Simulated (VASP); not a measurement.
# VBiO4 in VASP: single point with PBE

Aim: the single point of VBiO4 with PBE.

Program: VASP 6.6.1. These are calculated values, not measurements. Logs are shortened: lines on timing, memory, paths and dates and some standing lists are left out, and cuts for length are marked.

## 1. The cell of the first run

The cell holds a slab with vacuum, 12 atoms: a = 4.944 Å, b = 5.389 Å, c = 36.000 Å, α = 90.00°, β = 90.00°, γ = 88.90°.

## 2. Single point, PBE

File INCAR:

```
SYSTEM = VBiO4
  ALGO = Normal
  DIPOL = 0.5 0.5 0.500
  EDIFF = 1E-6
  ENCUT = 520
  GGA = PE
  IDIPOL = 3
  ISIF = 2
  ISMEAR = 0
  LASPH = .TRUE.
  LCHARG = .FALSE.
  LDIPOL = .TRUE.
  LREAL = .FALSE.
  LWAVE = .FALSE.
  NBANDS = 64
  NELM = 100
  PREC = Accurate
  SIGMA = 0.01
```

File KPOINTS:

```
k-points
0
G
  2 2 1
  0 0 0
```

File POSCAR:

```
VBiO4
1.0
    4.9439418649      0.0651885027      0.0000000000
    0.0324414044      5.3893119716      0.0000000000
    0.0000000000      0.0000000000     36.0000000000
V Bi O
2 2 8
Direct
    0.0000000000      0.0000000000      0.4607003113
    1.0000000000      0.5000000000      0.5392996887
    0.5000000000      0.0000000000      0.5355808647
    0.5000000000      0.5000000000      0.4644191353
    0.7389962656      0.8391413417      0.4864092897
    0.2610037344      0.1608586583      0.4864092897
    0.8484324679      0.7156986257      0.5654987381
    0.1515675321      0.2843013743      0.5654987381
    0.2610037344      0.6608586583      0.5135907103
    0.7389962656      0.3391413417      0.5135907103
    0.1515675321      0.7843013743      0.4345012619
    0.8484324679      0.2156986257      0.4345012619
```

Potentials or basis: VASP PAW PBE potentials, release 64 (V_sv, Bi_d, O).

Started as:

```bash
$ cat potpaw_PBE.64/V_sv/POTCAR potpaw_PBE.64/Bi_d/POTCAR potpaw_PBE.64/O/POTCAR > POTCAR
$ mpirun -np 1 vasp_std > vasp.out
```

OUTCAR:

```text
SYSTEM = VBiO4
   EDIFF = 1E-6
   ENCUT = 520
   GGA = PE
   ISIF = 2
   ISMEAR = 0
   LASPH = .TRUE.
   LREAL = .FALSE.
   NELM = 100
   PREC = Accurate

 ion  position               nearest neighbor table
   1  0.000  0.000  0.461-  11 1.66  12 1.66   5 1.82   6 1.82
   2  0.000  0.500  0.539-   7 1.66   8 1.66   9 1.82  10 1.82
   3  0.500  0.000  0.536-   5 2.29   6 2.29   9 2.33  10 2.33   7 2.52   8 2.52   4 3.72   4 3.72

   4  0.500  0.500  0.464-   9 2.29  10 2.29   5 2.33   6 2.33  11 2.52  12 2.52   3 3.72   3 3.72

   5  0.739  0.839  0.486-   1 1.82   3 2.29   4 2.33
   6  0.261  0.161  0.486-   1 1.82   3 2.29   4 2.33
   7  0.848  0.716  0.565-   2 1.66   3 2.52
   8  0.152  0.284  0.565-   2 1.66   3 2.52
   9  0.261  0.661  0.514-   2 1.82   4 2.29   3 2.33
  10  0.739  0.339  0.514-   2 1.82   4 2.29   3 2.33
  11  0.152  0.784  0.435-   1 1.66   4 2.52
  12  0.848  0.216  0.435-   1 1.66   4 2.52

  LATTYP: Found a simple monoclinic cell.
 ALAT       =     4.9443716188
 B/A-ratio  =     7.2810061168
 C/A-ratio  =     1.0900090099
 COS(beta)  =    -0.0192030965

  Lattice vectors:

 A1 = (   4.9439418649,   0.0651885027,   0.0000000000)
 A2 = (   0.0000000000,   0.0000000000,  36.0000000000)
 A3 = (  -0.0324414044,  -5.3893119716,   0.0000000000)

Analysis of symmetry for initial positions (statically):
=====================================================================
 Subroutine PRICEL returns:
 Original cell was already a primitive cell.

 Routine SETGRP: Setting up the symmetry group for a
 simple monoclinic supercell.

 Subroutine GETGRP returns: Found  4 space group operations
 (whereof  2 operations were pure point group operations)
 out of a pool of  4 trial point group operations.

The static configuration has the point symmetry C_2 .
 The point group associated with its full space group is C_2h.

Analysis of symmetry for dynamics (positions and initial velocities):
=====================================================================
 Subroutine PRICEL returns:
 Original cell was already a primitive cell.

 Routine SETGRP: Setting up the symmetry group for a
 simple monoclinic supercell.

 Subroutine GETGRP returns: Found  4 space group operations
 (whereof  2 operations were pure point group operations)
 out of a pool of  4 trial point group operations.

The dynamic configuration has the point symmetry C_2 .
 The point group associated with its full space group is C_2h.

 Subroutine INISYM returns: Found  4 space group operations
 (whereof  2 operations are pure point group operations),
 and found     1 'primitive' translations

----------------------------------------------------------------------------------------

                                     Primitive cell

  volume of cell :     959.1239

  direct lattice vectors                    reciprocal lattice vectors
     4.943941865  0.065188503  0.000000000     0.202283806 -0.001217664  0.000000000
     0.032441404  5.389311972  0.000000000    -0.002446802  0.185567171  0.000000000
     0.000000000  0.000000000 36.000000000     0.000000000  0.000000000  0.027777778

  length of vectors
     4.944371619  5.389409613 36.000000000     0.202287471  0.185583302  0.027777778

  position of ions in fractional coordinates (direct lattice)
     0.000000000  0.000000000  0.460700311
     0.000000000  0.500000000  0.539299689
     0.500000000  0.000000000  0.535580865
     0.500000000  0.500000000  0.464419135
     0.738996266  0.839141342  0.486409290
     0.261003734  0.160858658  0.486409290
     0.848432468  0.715698626  0.565498738
     0.151567532  0.284301374  0.565498738
     0.261003734  0.660858658  0.513590710
     0.738996266  0.339141342  0.513590710
     0.151567532  0.784301374  0.434501262
     0.848432468  0.215698626  0.434501262

  ion indices of the primitive-cell ions
   primitive index   ion index
                 1           1
                 2           2
                 3           3
                 4           4
                 5           5
                 6           6
                 7           7
                 8           8
                 9           9
                10          10
                11          11
                12          12

----------------------------------------------------------------------------------------

 KPOINTS: k-points

Automatic generation of k-mesh.
 Grid dimensions read from file:
 generate k-points for:    2    2    1

 Generating k-lattice:

  Cartesian coordinates                     Fractional coordinates (reciprocal lattice)
     0.101141903 -0.000608832  0.000000000     0.500000000  0.000000000  0.000000000
    -0.001223401  0.092783586  0.000000000     0.000000000  0.500000000  0.000000000
     0.000000000  0.000000000  0.027777778     0.000000000  0.000000000  1.000000000

  Length of vectors
     0.101143736  0.092791651  0.027777778

  Shift w.r.t. Gamma in fractional coordinates (k-lattice)
     0.000000000  0.000000000  0.000000000

 Subroutine IBZKPT returns following result:
 ===========================================

 Found      4 irreducible k-points:

 Following reciprocal coordinates:
            Coordinates               Weight
  0.000000  0.000000  0.000000      1.000000
  0.500000  0.000000  0.000000      1.000000
  0.000000  0.500000  0.000000      1.000000
  0.500000  0.500000  0.000000      1.000000
   k-points           NKPTS =      4   k-points in BZ     NKDIM =      4   number of bands    NBANDS=     64
   number of dos      NEDOS =    301   number of ions     NIONS =     12
   total plane-waves  NPLWV = 432000
   dimension x,y,z NGX =    40 NGY =   40 NGZ =  270
   dimension x,y,z NGXF=    80 NGYF=   80 NGZF=  540
   ions per type =               2   2   8
   NGX,Y,Z   is equivalent  to a cutoff of  13.45, 12.34, 12.47 a.u.
   NGXF,Y,Z  is equivalent  to a cutoff of  26.90, 24.68, 24.94 a.u.
 SYSTEM =  VBiO4
   PREC   = accura    normal or accurate (medium, high low for compatibility)
   ISTART =      0    job   : 0-new  1-cont  2-samecut
   ICHARG =      2    charge: 1-file 2-atom 10-const
   ISPIN  =      1    spin polarized calculation?
   LNONCOLLINEAR =      F non collinear calculations
   LSORBIT =      F    spin-orbit coupling
   LASPH  =      T    aspherical Exc in radial PAW
   ENCUT  =  520.0 eV  38.22 Ry    6.18 a.u.   9.19 10.02 66.94*2*pi/ulx,y,z
   NELM   =    100;   NELMIN=  2; NELMDL= -5     # of ELM steps
   EDIFF  = 0.1E-05   stopping-criterion for ELM
   LREAL  =      F    real-space projection
[... 7 lines left out ...]
   TEBEG  =    0.0;   TEEND  =   0.0 temperature during run
   PSTRESS=    0.0 pullay stress
   NELECT =     104.0000    total number of electrons
   NUPDOWN=      -1.0000    fix difference up-down
   EMIN   =  10.00;   EMAX   =-10.00  energy-range for DOS
   EFERMI =   0.00;   METHOD = LEGACY
   ISMEAR =     0;   SIGMA  =   0.01  broadening in eV -4-tet -1-fermi 0-gaus
   EFERMI_NEDOS =   21; number of points for ismear=-14 and -15
   IALGO  =     38    algorithm
   IMIX   =      4    mixing-type and parameters
     AMIX     =   0.40;   BMIX     =  1.00
     AMIX_MAG =   1.60;   BMIX_MAG =  1.00
  volume/ion in A,a.u.               =      79.93       539.37
  Fermi-wavevector in a.u.,A,eV,Ry     =   0.780658  1.475230  8.291765  0.609428
  Thomas-Fermi vector in A             =   1.884015
   LORBIT       =      0    0 simple, 1 ext, 2 COOP (PROOUT), +10 PAW based schemes
   GGA     = PE    functional components
   LHFCALC =     F    Hartree Fock is set to
   AEXX    =    0.0000 exact exchange contribution
   IVDW    =     0    specifies the selected vdW correction
   LEPSILON=     F    determine dielectric tensor
   LRPA    =     F    only Hartree local field effects (RPA)
 non-spin polarized calculation
 Gauss-broadening in eV      SIGMA  =   0.01
  energy-cutoff  :      520.00
  volume of cell :      959.12
 maximum number of plane-waves:     25904
 NGX is ok and might be reduce to    40
   NGX = 19   NGY = 21   NGZ =133

 dipolmoment           0.000000      0.000000     -0.000000 electrons x Angstroem

 number of electron     103.9999991 magnetization

 dipolmoment           0.000000      0.000000      0.000000 electrons x Angstroem

 Free energy of the ion-electron system (eV)
  ---------------------------------------------------
  ext. energy  EPLUGINS =         0.00000000
  ---------------------------------------------------
  free energy    TOTEN  =       -88.32782224 eV

  energy without entropy =      -88.32782224  energy(sigma->0) =      -88.32782224

 E-fermi :  -5.3866     XC(G=0):  -2.1320

 val. band max:       -5.5034925091   @ k =   0.5000   0.0000   0.0000
 cond. band min:      -2.9185975789   @ k =   0.5000   0.0000   0.0000
 fundamental gap:      2.5848949301
 Fermi energy:        -5.3865898014

 k-point     1 :       0.0000    0.0000    0.0000
  band No.  band energies     occupation
      1     -69.2914      2.00000
      2     -69.2911      2.00000
      3     -43.2808      2.00000
      4     -43.2779      2.00000
      5     -43.2550      2.00000
      6     -43.2501      2.00000
[... 56 lines left out ...]
     63      -0.0950      0.00000
     64      -0.0391      0.00000

 k-point     2 :       0.5000    0.0000    0.0000
  band No.  band energies     occupation
      1     -69.2914      2.00000
      2     -69.2911      2.00000
      3     -43.2808      2.00000
      4     -43.2780      2.00000
      5     -43.2550      2.00000
      6     -43.2501      2.00000
[... 56 lines left out ...]
     63      -0.2100      0.00000
     64       0.5308      0.00000

 k-point     3 :       0.0000    0.5000    0.0000
  band No.  band energies     occupation
      1     -69.2913      2.00000
      2     -69.2913      2.00000
      3     -43.2796      2.00000
      4     -43.2796      2.00000
      5     -43.2524      2.00000
      6     -43.2524      2.00000
[... 56 lines left out ...]
     63       0.1019      0.00000
     64       0.1019      0.00000

 k-point     4 :       0.5000    0.5000    0.0000
  band No.  band energies     occupation
      1     -69.2913      2.00000
      2     -69.2913      2.00000
      3     -43.2796      2.00000
      4     -43.2796      2.00000
      5     -43.2524      2.00000
      6     -43.2524      2.00000
[... 56 lines left out ...]
     63      -0.1425      0.00000
     64      -0.1425      0.00000

------------------------ aborting loop because EDIFF is reached ----------------------------------------

 vacuum level on the upper side and lower side of the slab       (xc-potential included)        -0.112        -0.112

  FORCE on cell =-STRESS in cart. coord.  units (eV):
  Direction    XX          YY          ZZ          XY          YZ          ZX
  --------------------------------------------------------------------------------------
  -------------------------------------------------------------------------------------
  Total        0.6936886      0.9934566      0.4590579     -0.1770285      0.0000000      0.0000000
  in kB        1.1587786      1.6595287      0.7668375     -0.2957189      0.0000000      0.0000000
  external PRESSURE =       1.1950483 kB  Pullay stress =       0.0000000 kB

 VOLUME and BASIS-vectors are now :
 -----------------------------------------------------------------------------
  energy-cutoff  :      520.00
  volume of cell :      959.12
      direct lattice vectors                 reciprocal lattice vectors
     4.943941865  0.065188503  0.000000000     0.202283806 -0.001217664  0.000000000
     0.032441404  5.389311972  0.000000000    -0.002446802  0.185567171  0.000000000
     0.000000000  0.000000000 36.000000000     0.000000000  0.000000000  0.027777778

 POSITION                                       TOTAL-FORCE (eV/Angst)
 -----------------------------------------------------------------------------------
      0.00000      0.00000     16.58521         0.000000      0.000000      0.085369
      0.01622      2.69466     19.41479         0.000000      0.000000     -0.085369
      2.47197      0.03259     19.28091         0.000000      0.000000      0.056781
      2.48819      2.72725     16.71909         0.000000      0.000000     -0.056781
      3.68078      4.57057     17.51073        -0.076517     -0.045791      0.051407
      1.29561      0.88393     17.51073         0.076517      0.045791      0.051407
      4.21782      3.91243     20.35795        -0.071668      0.139149      0.093979
      0.75856      1.54207     20.35795         0.071668     -0.139149      0.093979
      1.31183      3.57859     18.48927         0.076517      0.045791     -0.051407
      3.66456      1.87591     18.48927        -0.076517     -0.045791     -0.051407
      0.77478      4.23673     15.64205         0.071668     -0.139149     -0.093979
      4.20160      1.21778     15.64205        -0.071668      0.139149     -0.093979
 -----------------------------------------------------------------------------------
    total drift:                                0.000000     -0.000000      0.000000

  FREE ENERGIE OF THE ION-ELECTRON SYSTEM (eV)
  ---------------------------------------------------
  free  energy   TOTEN  =       -88.3278222400 eV

  energy  without entropy=      -88.3278222400  energy(sigma->0) =      -88.32782224

 vacuum level on the upper side and lower side of the slab         1.841         1.841
```

It took 5.7 min on 1 thread of AMD EPYC 9R45 (Zen 5), shared host; peak memory 0.89 GiB.

What came out:

```yaml
Free_energy: -88.3278 eV
Largest_force: 0.183 eV/Å
Band_gap_on_the_k_mesh: 2.58 eV
```

Forces in eV/Å, atoms in the order of the input:
```
V    0.000  0.000  0.085
V    0.000  0.000 -0.085
Bi   0.000  0.000  0.057
Bi   0.000  0.000 -0.057
O   -0.077 -0.046  0.051
O    0.077  0.046  0.051
O   -0.072  0.139  0.094
O    0.072 -0.139  0.094
O    0.077  0.046 -0.051
O   -0.077 -0.046 -0.051
O    0.072 -0.139 -0.094
O   -0.072  0.139 -0.094
```

Levels at points of the mesh, in eV from the valence-band top:
```csv
k point,band 49,band 50,band 51,band 52,band 53,band 54,band 55,band 56
"(0.00, 0.00, 0.00)",-0.74,-0.67,-0.57,-0.41,3.15,3.32,3.51,3.65
"(0.50, 0.00, 0.00)",-0.76,-0.63,-0.31,0.00,2.58,2.63,3.56,3.64
"(0.00, 0.50, 0.00)",-0.76,-0.76,-0.18,-0.18,2.82,2.82,3.29,3.29
"(0.50, 0.50, 0.00)",-0.66,-0.66,-0.26,-0.26,3.22,3.22,3.56,3.56
```

Caveat: the k points lie up to 0.64 Å⁻¹ apart; spin-orbit coupling is left out, which moves the levels of the heavy elements.
